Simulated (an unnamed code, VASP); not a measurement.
# CsBr in two plane-wave programs, part 2 of 2

One calculation is typed for both programs; each brings its own data sets. How far apart do they land? The structure shown is the end of the unnamed-code relaxation below.

VASP 6.6.1 and the unnamed code.

So far: The structure; the unnamed code: relaxation, HSE06.

## Step 3: VASP: single point, HSE06

Level of this step: HSE06; plane waves and PAW (Cs_sv, Br) (VASP).

The same cell, functional, mesh and smearing now go to VASP, with its own data sets.

Lines of VASP's logs that name or quote its potential files are left out.

The run reads the wave functions of an earlier VASP run, which isn't shown here.

Contents of INCAR:

```
SYSTEM = CsBr
PREC = Accurate
ENCUT = 400
EDIFF = 1E-06
NELM = 100
ISMEAR = 0
SIGMA = 0.02
LREAL = .FALSE.
ALGO = Normal
LHFCALC = .TRUE.
AEXX = 0.25
GGA = PE
HFSCREEN = 0.208
LASPH = .TRUE.
NBANDS = 14
PRECFOCK = Fast
LORBIT = 11
LWAVE = .FALSE.
LCHARG = .FALSE.
KPAR = 8
ISIF = 2
```

Contents of POSCAR:

```
CsBr
1.0
    4.3584067621      0.0000000000      0.0000000000
    0.0000000000      4.3584067621      0.0000000000
    0.0000000000      0.0000000000      4.3584067621
Cs Br
1 1
Direct
    0.0000000000      0.0000000000      0.0000000000
    0.5000000000      0.5000000000      0.5000000000
```

Contents of KPOINTS:

```
Automatic mesh
0
Gamma
4 4 4
0 0 0
```

Potentials, in the order of the species: Cs_sv and Br (PBE family, release 64).

On the command line:

```sh
$ mpirun -np 8 vasp_std
```

Numbers of over 12 decimals in the logs are rounded to 6 here.

Output:

```text
[banner, memory and clock lines left out]
running    8 mpi-ranks, on    1 nodes
 distrk:  each k-point on    1 cores,    8 groups
 distr:  one band on    1 cores,    1 groups

 POSCAR found type information on POSCAR CsBr
 POSCAR found :  2 types and       2 ions
|                                                                             |
|           W    W    AA    RRRRR   N    N  II  N    N   GGGG   !!!           |
|           W    W   A  A   R    R  NN   N  II  NN   N  G    G  !!!           |
|           W    W  A    A  R    R  N N  N  II  N N  N  G       !!!           |
|           W WW W  AAAAAA  RRRRR   N  N N  II  N  N N  G  GGG   !            |
|           WW  WW  A    A  R   R   N   NN  II  N   NN  G    G                |
|           W    W  A    A  R    R  N    N  II  N    N   GGGG   !!!           |
|                                                                             |
|     For optimal performance we recommend to set                             |
|       NCORE = 2 up to number-of-cores-per-socket                            |
|     NCORE specifies how many cores store one orbital (NPAR=cpu/NCORE).      |
|     This setting can greatly improve the performance of VASP for DFT.       |
|     The default, NCORE=1 might be grossly inefficient on modern             |
|     multi-core architectures or massively parallel machines. Do your        |
|     Unfortunately you need to use the default for GW and RPA                |
|     calculations (for HF NCORE is supported but not extensively tested      |
|     yet).                                                                   |
|                                                                             |

 LDA part: xc-table for (Slater+PW92), standard interpolation
 found WAVECAR, reading the header
 POSCAR, INCAR and KPOINTS ok, starting setup
 FFT: planning ... GRIDC
 FFT: planning ... GRID_SOFT
 FFT: planning ... GRID
 reading WAVECAR
 the WAVECAR file was read successfully
 initial charge from wavefunction
 entering main loop
       N       E                     dE             d eps       ncg     rms          rms(c)
DAV:   2    -0.700160482568E+01   -0.15329E-02   -0.55522E-03   310   0.470E-01    0.696E-01
DAV:   3    -0.700080972418E+01    0.79510E-03   -0.59254E-04   316   0.168E-01    0.414E-01
DAV:   4    -0.700059868890E+01    0.21104E-03   -0.20776E-04   304   0.962E-02    0.245E-01
DAV:   5    -0.700053863888E+01    0.60050E-04   -0.40546E-05   334   0.468E-02    0.145E-01
DAV:   6    -0.700051890644E+01    0.19732E-04   -0.97692E-06   322   0.259E-02    0.849E-02
DAV:   7    -0.700051305036E+01    0.58561E-05   -0.34224E-06   340   0.165E-02    0.496E-02
DAV:   8    -0.700051212609E+01    0.92427E-06   -0.10999E-06   212   0.996E-03
   1 F= -.70005121E+01 E0= -.70005121E+01  d E =-.132431E-16
```

Hardware: 8 MPI ranks of AMD EPYC 7R43 (Zen 3), shared host.

Parts of OUTCAR (step 3):

```text
ion  position               nearest neighbor table
   1  0.000  0.000  0.000-
   2  0.500  0.500  0.500-

  LATTYP: Found a simple cubic cell.
 ALAT       =     4.3584067621

 Subroutine GETGRP returns: Found 48 space group operations
 (whereof 48 operations were pure point group operations)

The static configuration has the point symmetry O_h .

 Found     10 irreducible k-points:

   k-points           NKPTS =     10   k-points in BZ     NKDIM =     64   number of bands    NBANDS=     14

   dimension x,y,z NGX =    28 NGY =   28 NGZ =   28
   dimension x,y,z NGXF=    56 NGYF=   56 NGZF=   56

   ENCUT  =  400.0 eV  29.40 Ry    5.42 a.u.   7.11  7.11  7.11*2*pi/ulx,y,z

   NELECT =      16.0000    total number of electrons

 k-points in reciprocal lattice and weights: Automatic mesh
   0.00000000  0.00000000  0.00000000       0.016
   0.25000000  0.00000000  0.00000000       0.094
   0.50000000  0.00000000  0.00000000       0.047
   0.25000000  0.25000000  0.00000000       0.188
   0.50000000  0.25000000  0.00000000       0.188
   0.50000000  0.50000000  0.00000000       0.047
   0.25000000  0.25000000  0.25000000       0.125
   0.50000000  0.25000000  0.25000000       0.188
   0.50000000  0.50000000  0.25000000       0.094
   0.50000000  0.50000000  0.50000000       0.016

  exchange ACFDT corr.  =         0.00000000  see jH, gK, PRB 81, 115126

 average (electrostatic) potential at core
       1 -45.2220       2 -60.0485

 E-fermi :  -1.2643

 k-point     1 :       0.0000    0.0000    0.0000
  band No.  band energies     occupation
    ...
      4      -8.1547      2.00000
      5      -8.1547      2.00000
      6      -1.3921      2.00000
      7      -1.3921      2.00000
      8      -1.3921      2.00000
      9       4.1081      0.00000
     10       4.7210      0.00000
     11       4.7210      0.00000
     12       8.9847      0.00000
     13       8.9847      0.00000
    ...

 k-point     2 :       0.2500    0.0000    0.0000
  band No.  band energies     occupation
    ...
      4      -8.1065      2.00000
      5      -8.1065      2.00000
      6      -2.1001      2.00000
      7      -1.4784      2.00000
      8      -1.4784      2.00000
      9       5.1138      0.00000
     10       5.3711      0.00000
     11       5.9337      0.00000
     12       8.7253      0.00000
     13       8.7253      0.00000
    ...

 k-point     3 :       0.5000    0.0000    0.0000
  band No.  band energies     occupation
    ...
      4      -8.0569      2.00000
      5      -8.0569      2.00000
      6      -2.6623      2.00000
      7      -1.5685      2.00000
      8      -1.5685      2.00000
      9       5.7478      0.00000
     10       6.9451      0.00000
     11       7.3236      0.00000
     12       8.1318      0.00000
     13       8.6977      0.00000
    ...

  Total       -0.0113969     -0.0113969     -0.0113969      0.0000000      0.0000000      0.0000000
  in kB       -0.2205538     -0.2205538     -0.2205538      0.0000000      0.0000000      0.0000000
  external PRESSURE =      -0.2205538 kB  Pullay stress =       0.0000000 kB

  energy-cutoff  :      400.00
  volume of cell :       82.79
      direct lattice vectors                 reciprocal lattice vectors
     4.358406762  0.000000000  0.000000000     0.229441641  0.000000000  0.000000000
     0.000000000  4.358406762  0.000000000     0.000000000  0.229441641  0.000000000
     0.000000000  0.000000000  4.358406762     0.000000000  0.000000000  0.229441641

 POSITION                                       TOTAL-FORCE (eV/Angst)
 -----------------------------------------------------------------------------------
      0.00000      0.00000      0.00000         0.000000      0.000000      0.000000
      2.17920      2.17920      2.17920         0.000000      0.000000      0.000000
 -----------------------------------------------------------------------------------
    total drift:                                0.000001      0.000001      0.000001

  FREE ENERGIE OF THE ION-ELECTRON SYSTEM (eV)
  ---------------------------------------------------
  free  energy   TOTEN  =        -7.0005121261 eV

  energy  without entropy=       -7.0005121261  energy(sigma->0) =       -7.00051213

 total charge
# of ion       s       p       d       tot
------------------------------------------
    1        2.147   4.740   0.022   6.910
    2        1.595   3.317   0.001   4.914
--------------------------------------------------
tot          3.742   8.058   0.024  11.824

[... 3 further parts left out ...]
```

The k-mesh is coarse for exact exchange; levels may shift by about 0.1 eV on a finer one.

## Step 4: Side by side

Known differences besides the potentials themselves: exact exchange at q = 0 is treated differently, which shows on coarse meshes; VASP keeps PBE cores, the unnamed code makes them for the functional; the cutoff is 420 eV in the unnamed code and 400 eV in VASP; the unnamed code's pressure holds a Pulay correction, VASP's none; VASP takes a coarser grid for exact exchange (PRECFOCK = Fast). Total energies have different zeros and are not compared.

Compared:

| quantity | unnamed code | VASP | difference |
| --- | --- | --- | --- |
| pressure (GPa) | 0.00 | -0.02 | +0.02 |
| gap on the k mesh (eV) | 5.497 | 5.484 | +0.013 |

A gap on the mesh is an upper bound, since the band edges may lie between its points.

## Step 5: Summary of results

```json
{
  "difference in gap on the k mesh (single point, HSE06)": "0.013 eV"
}
```

The difference in gap on the k mesh is 0.013 eV (single point, HSE06), within the 0.08 eV picked in this series as the mark of a large difference. 1 further pair of this series is not shown here. How closely two codes agree says nothing of how well the functional describes the real material.

[Lines on the potential files, build, host, timing and source positions are cut from VASP's logs without a mark.]

[Logs are printed without paths, hosts, clocks, repeated set-up lines and the standing remarks that a program may print on its own settings, such as how far it seeks lower states.]

[Hosts, paths, dates, database ids (printed as entryN), source tags and the programs' standing remarks are cut or masked in the printed files.]

[VASP runs that did not converge can be left out without a line of their own.]
